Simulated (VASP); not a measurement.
# ZnAg3 (I4/mmm) in VASP: notebook

The runs below take ZnAg3 through single point, with PBEsol.

All numbers are computed with VASP 6.6.1; they aren't measurements. Logs are shortened: lines on timing, memory, paths and dates and some standing lists are left out, and cuts for length are marked.

## 1. The cell of the first run

It takes space group I4/mmm (No. 139, tetragonal). Conventional cell: a = 3.916 Å, b = 3.916 Å, c = 7.921 Å, α = 90.00°, β = 90.00°, γ = 90.00°. Zn (site symmetry 4/mmm) has 12 Ag at 2.77 to 2.78 Å within 3.7 Å. Ag (site symmetry -4m2) has 8 Ag at 2.77 to 2.78 Å and 4 Zn at 2.78 Å within 3.7 Å. Within 3.7 Å of Ag (site symmetry 4/mmm) lie 4 Zn at 2.77 Å and 8 Ag at 2.78 Å.

## 2. Single point, PBEsol

The input, INCAR:

```
SYSTEM = ZnAg3
  ALGO = Normal
  EDIFF = 1E-6
  ENCUT = 520
  GGA = PS
  ISIF = 2
  ISMEAR = -1
  LASPH = .True.
  LCHARG = .False.
  LREAL = .False.
  LWAVE = .False.
  NBANDS = 30
  NELM = 100
  PREC = Accurate
  SIGMA = 0.1
```

The input, KPOINTS:

```
k-points
0
Gamma
  8 8 8
  0 0 0
```

The input, POSCAR:

```
ZnAg3
1.0
   -1.9581996442      1.9581996442      3.9604176861
    1.9581996442     -1.9581996442      3.9604176861
    1.9581996442      1.9581996442     -3.9604176861
Zn Ag
1 3
Direct
    0.0000000000      0.0000000000      0.0000000000
    0.7500000000      0.2500000000      0.5000000000
    0.2500000000      0.7500000000      0.5000000000
    0.5000000000      0.5000000000      0.0000000000
```

Potentials or basis: VASP PAW PBE potentials, release 64 (Zn, Ag).

On the command line:

```
cat potpaw_PBE.64/Zn/POTCAR potpaw_PBE.64/Ag/POTCAR > POTCAR
mpirun -np 1 vasp_std > vasp.out
```

OUTCAR:

```text
SYSTEM = ZnAg3
   EDIFF = 1E-6
   ENCUT = 520
   GGA = PS
   ISIF = 2
   ISMEAR = -1
   LASPH = .True.
   LREAL = .False.
   NELM = 100
   PREC = Accurate

 ion  position               nearest neighbor table
   1  0.000  0.000  0.000-   4 2.77   4 2.77   4 2.77   4 2.77   3 2.78   2 2.78   3 2.78   3 2.78
                             2 2.78   2 2.78   3 2.78   2 2.78
   2  0.750  0.250  0.500-   3 2.77   3 2.77   3 2.77   3 2.77   4 2.78   1 2.78   4 2.78   1 2.78
                             4 2.78   4 2.78   1 2.78   1 2.78
   3  0.250  0.750  0.500-   2 2.77   2 2.77   2 2.77   2 2.77   4 2.78   1 2.78   4 2.78   4 2.78
                             1 2.78   1 2.78   4 2.78   1 2.78
   4  0.500  0.500  0.000-   1 2.77   1 2.77   1 2.77   1 2.77   3 2.78   2 2.78   3 2.78   2 2.78
                             3 2.78   3 2.78   2 2.78   2 2.78

  LATTYP: Found a body centered tetragonal cell.
 ALAT       =     3.9163992884
 C/A-ratio  =     2.0224790142

  Lattice vectors:

 A1 = (  -1.9581996442,   1.9581996442,   3.9604176861)
 A2 = (   1.9581996442,  -1.9581996442,   3.9604176861)
 A3 = (   1.9581996442,   1.9581996442,  -3.9604176861)

Analysis of symmetry for initial positions (statically):
=====================================================================
 Subroutine PRICEL returns:
 Original cell was already a primitive cell.

 Routine SETGRP: Setting up the symmetry group for a
 body centered tetragonal supercell.

 Subroutine GETGRP returns: Found 16 space group operations
 (whereof 16 operations were pure point group operations)
 out of a pool of 16 trial point group operations.

The static configuration has the point symmetry D_4h.

Analysis of symmetry for dynamics (positions and initial velocities):
=====================================================================
 Subroutine PRICEL returns:
 Original cell was already a primitive cell.

 Routine SETGRP: Setting up the symmetry group for a
 body centered tetragonal supercell.

 Subroutine GETGRP returns: Found 16 space group operations
 (whereof 16 operations were pure point group operations)
 out of a pool of 16 trial point group operations.

The dynamic configuration has the point symmetry D_4h.

 Subroutine INISYM returns: Found 16 space group operations
 (whereof 16 operations are pure point group operations),
 and found     1 'primitive' translations

----------------------------------------------------------------------------------------

                                     Primitive cell

  volume of cell :      60.7456

  direct lattice vectors                    reciprocal lattice vectors
    -1.958199644  1.958199644  3.960417686     0.000000000  0.255336580  0.126249310
     1.958199644 -1.958199644  3.960417686     0.255336580  0.000000000  0.126249310
     1.958199644  1.958199644 -3.960417686     0.255336580  0.255336580  0.000000000

  length of vectors
     4.832597639  4.832597639  4.832597639     0.284843215  0.284843215  0.361100454

  position of ions in fractional coordinates (direct lattice)
     0.000000000  0.000000000  0.000000000
     0.750000000  0.250000000  0.500000000
     0.250000000  0.750000000  0.500000000
     0.500000000  0.500000000  0.000000000

  ion indices of the primitive-cell ions
   primitive index   ion index
                 1           1
                 2           2
                 3           3
                 4           4

----------------------------------------------------------------------------------------

 KPOINTS: k-points

Automatic generation of k-mesh.
 Grid dimensions read from file:
 generate k-points for:    8    8    8

 Generating k-lattice:

  Cartesian coordinates                     Fractional coordinates (reciprocal lattice)
     0.000000000  0.031917072  0.015781164     0.125000000  0.000000000  0.000000000
     0.031917072  0.000000000  0.015781164     0.000000000  0.125000000  0.000000000
     0.031917072  0.031917072  0.000000000     0.000000000  0.000000000  0.125000000

  Length of vectors
     0.035605402  0.035605402  0.045137557

  Shift w.r.t. Gamma in fractional coordinates (k-lattice)
     0.000000000  0.000000000  0.000000000

 Subroutine IBZKPT returns following result:
 ===========================================

 Found     59 irreducible k-points:

 Following reciprocal coordinates:
            Coordinates               Weight
  0.000000  0.000000  0.000000      1.000000
  0.125000  0.000000  0.000000      8.000000
  0.250000  0.000000  0.000000      8.000000
  0.375000  0.000000 -0.000000      8.000000
  0.500000  0.000000  0.000000      4.000000
  0.125000  0.125000  0.000000      8.000000
[... 16 lines left out ...]
  0.250000  0.125000  0.125000     16.000000
  0.375000  0.125000  0.125000      8.000000
 [... further k-points ...]
   k-points           NKPTS =     59   k-points in BZ     NKDIM =     59   number of bands    NBANDS=     30
   number of dos      NEDOS =    301   number of ions     NIONS =      4
   total plane-waves  NPLWV =  46656
   dimension x,y,z NGX =    36 NGY =   36 NGZ =   36
   dimension x,y,z NGXF=    72 NGYF=   72 NGZF=   72
   ions per type =               1   3
   NGX,Y,Z   is equivalent  to a cutoff of  12.38, 12.38, 12.38 a.u.
   NGXF,Y,Z  is equivalent  to a cutoff of  24.77, 24.77, 24.77 a.u.
 SYSTEM =  ZnAg3
   PREC   = accura    normal or accurate (medium, high low for compatibility)
   ISTART =      0    job   : 0-new  1-cont  2-samecut
   ICHARG =      2    charge: 1-file 2-atom 10-const
   ISPIN  =      1    spin polarized calculation?
   LNONCOLLINEAR =      F non collinear calculations
   LSORBIT =      F    spin-orbit coupling
   LASPH  =      T    aspherical Exc in radial PAW
   ENCUT  =  520.0 eV  38.22 Ry    6.18 a.u.   8.99  8.99  8.99*2*pi/ulx,y,z
   NELM   =    100;   NELMIN=  2; NELMDL= -5     # of ELM steps
   EDIFF  = 0.1E-05   stopping-criterion for ELM
   LREAL  =      F    real-space projection
   EDIFFG = 0.1E-04   stopping-criterion for IOM
   NSW    =      0    number of steps for IOM
   IBRION =     -1    ionic relax: 0-MD 1-quasi-New 2-CG
   NFREE  =      0    steps in history (QN), initial steepest desc. (CG)
   ISIF   =      2    stress and relaxation
   ISYM   =      2    0-nonsym 1-usesym 2-fastsym
   POTIM  = 0.5000    time-step for ionic-motion
   TEBEG  =    0.0;   TEEND  =   0.0 temperature during run
   PSTRESS=    0.0 pullay stress
   NELECT =      45.0000    total number of electrons
   NUPDOWN=      -1.0000    fix difference up-down
   EMIN   =  10.00;   EMAX   =-10.00  energy-range for DOS
   EFERMI =   0.00;   METHOD = LEGACY
   ISMEAR =    -1;   SIGMA  =   0.10  broadening in eV -4-tet -1-fermi 0-gaus
   EFERMI_NEDOS =   21; number of points for ismear=-14 and -15
   IALGO  =     38    algorithm
   IMIX   =      4    mixing-type and parameters
     AMIX     =   0.40;   BMIX     =  1.00
     AMIX_MAG =   1.60;   BMIX_MAG =  1.00
  volume/ion in A,a.u.               =      15.19       102.48
  Fermi-wavevector in a.u.,A,eV,Ry     =   1.481292  2.799236 29.854260  2.194226
  Thomas-Fermi vector in A             =   2.595220
   LORBIT       =      0    0 simple, 1 ext, 2 COOP (PROOUT), +10 PAW based schemes
   GGA     = PS    functional components
   LHFCALC =     F    Hartree Fock is set to
   AEXX    =    0.0000 exact exchange contribution
   IVDW    =     0    specifies the selected vdW correction
   LEPSILON=     F    determine dielectric tensor
   LRPA    =     F    only Hartree local field effects (RPA)
 non-spin polarized calculation
  energy-cutoff  :      520.00
  volume of cell :       60.75
 maximum number of plane-waves:      1670
   NGX = 17   NGY = 17   NGZ = 17

 number of electron      45.0000010 magnetization

 Free energy of the ion-electron system (eV)
  ---------------------------------------------------
  ext. energy  EPLUGINS =         0.00000000
  ---------------------------------------------------
  free energy    TOTEN  =       -11.60207528 eV

  energy without entropy =      -11.56340571  energy(sigma->0) =      -11.58274050

 E-fermi :   8.3020     XC(G=0): -12.7775

 val. band max:        8.2860711952   @ k =   0.3750   0.2500   0.1250
 cond. band min:       8.3105515639   @ k =  -0.2500   0.2500   0.1250
 fundamental gap:      0.0244803686
 Fermi energy:         8.3020339664

 k-point     1 :       0.0000    0.0000    0.0000
  band No.  band energies     occupation
      1      -1.0322      2.00000
      2       0.4509      2.00000
      3       0.5187      2.00000
      4       0.6933      2.00000
      5       0.8777      2.00000
      6       0.8777      2.00000
[... 22 lines left out ...]
     29      15.4165      0.00000
     30      16.1826      0.00000

 k-point     2 :       0.1250    0.0000    0.0000
  band No.  band energies     occupation
      1      -0.8189      2.00000
      2       0.5170      2.00000
      3       0.5700      2.00000
      4       0.7138      2.00000
      5       0.8571      2.00000
      6       0.8639      2.00000
[... 22 lines left out ...]
     29      16.3116      0.00000
     30      16.6284      0.00000

 k-point     3 :       0.2500    0.0000    0.0000
  band No.  band energies     occupation
      1      -0.2179      2.00000
      2       0.6643      2.00000
      3       0.6997      2.00000
      4       0.7617      2.00000
      5       0.8363      2.00000
      6       0.8443      2.00000
[... 22 lines left out ...]
     29      17.1499      0.00000
     30      17.3698      0.00000

 k-point     4 :       0.3750    0.0000   -0.0000
  band No.  band energies     occupation
      1       0.5557      2.00000
      2       0.7723      2.00000
      3       0.8061      2.00000
      4       0.8497      2.00000
      5       0.8571      2.00000
      6       0.9461      2.00000
[... 616 lines left out ...]
     29      18.9307      0.00000
     30      19.2138      0.00000

 k-point    23 :       0.2500    0.1250    0.1250
  band No.  band energies     occupation
      1       0.5932      2.00000
      2       0.6732      2.00000
      3       0.7619      2.00000
      4       0.8738      2.00000
      5       0.9207      2.00000
      6       1.0275      2.00000
[... 22 lines left out ...]
     29      18.2416      0.00000
     30      19.4364      0.00000

 k-point    24 :       0.3750    0.1250    0.1250
  band No.  band energies     occupation
      1       0.6474      2.00000
      2       0.6824      2.00000
      3       0.7671      2.00000
      4       0.8844      2.00000
      5       0.9415      2.00000
      6       1.1254      2.00000
[... 22 lines left out ...]
     29      19.5042      0.00000
     30      20.1461      0.00000

 [... further k-points ...]
[... 5 lines left out ...]
  --------------------------------------------------------------------------------------
  -------------------------------------------------------------------------------------
  Total        2.6762362      2.6762362      2.3365657      0.0000000     -0.0000000      0.0000000
  in kB       70.5862483     70.5862483     61.6273728      0.0000000     -0.0000000      0.0000000
  external PRESSURE =      67.5999565 kB  Pullay stress =       0.0000000 kB

 VOLUME and BASIS-vectors are now :
 -----------------------------------------------------------------------------
  energy-cutoff  :      520.00
  volume of cell :       60.75
      direct lattice vectors                 reciprocal lattice vectors
    -1.958199644  1.958199644  3.960417686     0.000000000  0.255336580  0.126249310
     1.958199644 -1.958199644  3.960417686     0.255336580  0.000000000  0.126249310
     1.958199644  1.958199644 -3.960417686     0.255336580  0.255336580  0.000000000

 POSITION                                       TOTAL-FORCE (eV/Angst)
 -----------------------------------------------------------------------------------
      0.00000      0.00000      0.00000         0.000000      0.000000     -0.000000
      0.00000      1.95820      1.98021        -0.000000      0.000000      0.000000
      1.95820      0.00000      1.98021         0.000000     -0.000000      0.000000
      0.00000      0.00000      3.96042         0.000000      0.000000     -0.000000
 -----------------------------------------------------------------------------------
    total drift:                               -0.000000      0.000000      0.000000

  FREE ENERGIE OF THE ION-ELECTRON SYSTEM (eV)
  ---------------------------------------------------
  free  energy   TOTEN  =       -11.6020752803 eV

  energy  without entropy=      -11.5634057098  energy(sigma->0) =      -11.58274050
```

It took 1.9 min on 1 thread of Oxide Virtual Turin-like, shared host; peak memory 0.23 GiB.

Results:

- Free energy: -11.6021 eV
- Pressure: 6.8 GPa
- Band gap on the k mesh: zero (an odd number of electrons rules out a gap without spin polarisation)

Levels at points of the mesh, in eV from the Fermi level:
| k point | band 19 | band 20 | band 21 | band 22 | band 23 | band 24 | band 25 | band 26 | band 27 | band 28 |
| --- | --- | --- | --- | --- | --- | --- | --- | --- | --- | --- |
| (0.00, 0.00, 0.00) | -3.61 | -3.60 | -2.91 | 0.44 | 4.60 | 4.75 | 4.75 | 5.41 | 5.41 | 6.32 |
| (0.50, 0.00, 0.00) | -4.23 | -3.93 | -3.44 | -2.83 | 0.97 | 1.85 | 5.93 | 6.30 | 6.43 | 8.30 |
| (0.50, 0.50, 0.00) | -3.53 | -3.32 | -2.12 | -1.71 | -1.31 | -0.90 | 2.23 | 3.23 | 8.21 | 8.40 |
| (0.50, 0.50, 0.50) | -3.38 | -3.38 | -3.33 | -2.91 | 0.62 | 0.62 | 5.52 | 6.50 | 9.11 | 10.05 |

Caveat: the cell stands under pressure; the PAW data sets were made with another functional, which shifts forces and pressure a little.

## 3. Single point, PBEsol

This run uses another cell than the first one, of 15.63 Å³/atom.

The input, INCAR:

```
PREC = Accurate ; ENCUT = 520
EDIFF = 1E-6 ; ISMEAR = -1
SIGMA = 0.1 ; LREAL = False
LASPH = True ; NELM = 80
ALGO = Normal ; ISIF = 2
LWAVE = False ; LCHARG = False
GGA = PS ; NBANDS = 30
```

The input, KPOINTS:

```
Automatic mesh
0
Gamma
  8 8 8
```

The input, POSCAR:

```
ZnAg3
1.0
   -1.9769395355      1.9769395355      3.9983187229
    1.9769395355     -1.9769395355      3.9983187229
    1.9769395355      1.9769395355     -3.9983187229
Zn Ag
1 3
Direct
    0.0000000000      0.0000000000      0.0000000000
    0.7500000000      0.2500000000      0.5000000000
    0.2500000000      0.7500000000      0.5000000000
    0.5000000000      0.5000000000      0.0000000000
```

Potentials or basis: VASP PAW PBE potentials, release 64 (Zn, Ag).

On the command line:

```
cat potpaw_PBE.64/Zn/POTCAR potpaw_PBE.64/Ag/POTCAR > POTCAR
mpirun -np 1 vasp_std > vasp.out
```

Wall time 92 s (1 thread of Oxide Virtual Turin-like, shared host); peak memory 0.23 GiB.

The run converged. Its results:

* Free energy: -11.6543 eV
* Pressure: 2.7 GPa
* Band gap on the k mesh: zero (an odd number of electrons rules out a gap without spin polarisation)

Stress tensor (GPa, compression positive):
```
2.99 0.00 0.00
0.00 2.99 0.00
0.00 0.00 2.17
```

Levels at points of the mesh, in eV from the Fermi level:
```
           k point  band 20  band 21  band 22  band 23  band 24  band 25  band 26  band 27
(0.00, 0.00, 0.00)    -3.56    -2.90     0.50     4.42     4.67     4.67     5.32     5.32
(0.50, 0.00, 0.00)    -3.86    -3.41    -2.80     0.94     1.80     5.82     6.20     6.29
(0.50, 0.50, 0.00)    -3.29    -2.10    -1.60    -1.21    -0.91     2.10     3.10     8.06
(0.50, 0.50, 0.50)    -3.35    -3.30    -2.90     0.68     0.68     5.31     6.31     9.00
```

Caveat: the PAW data sets were made with another functional, which shifts forces and pressure a little.

The gap in the log of VASP goes by the Fermi energy; the results here count the filled bands.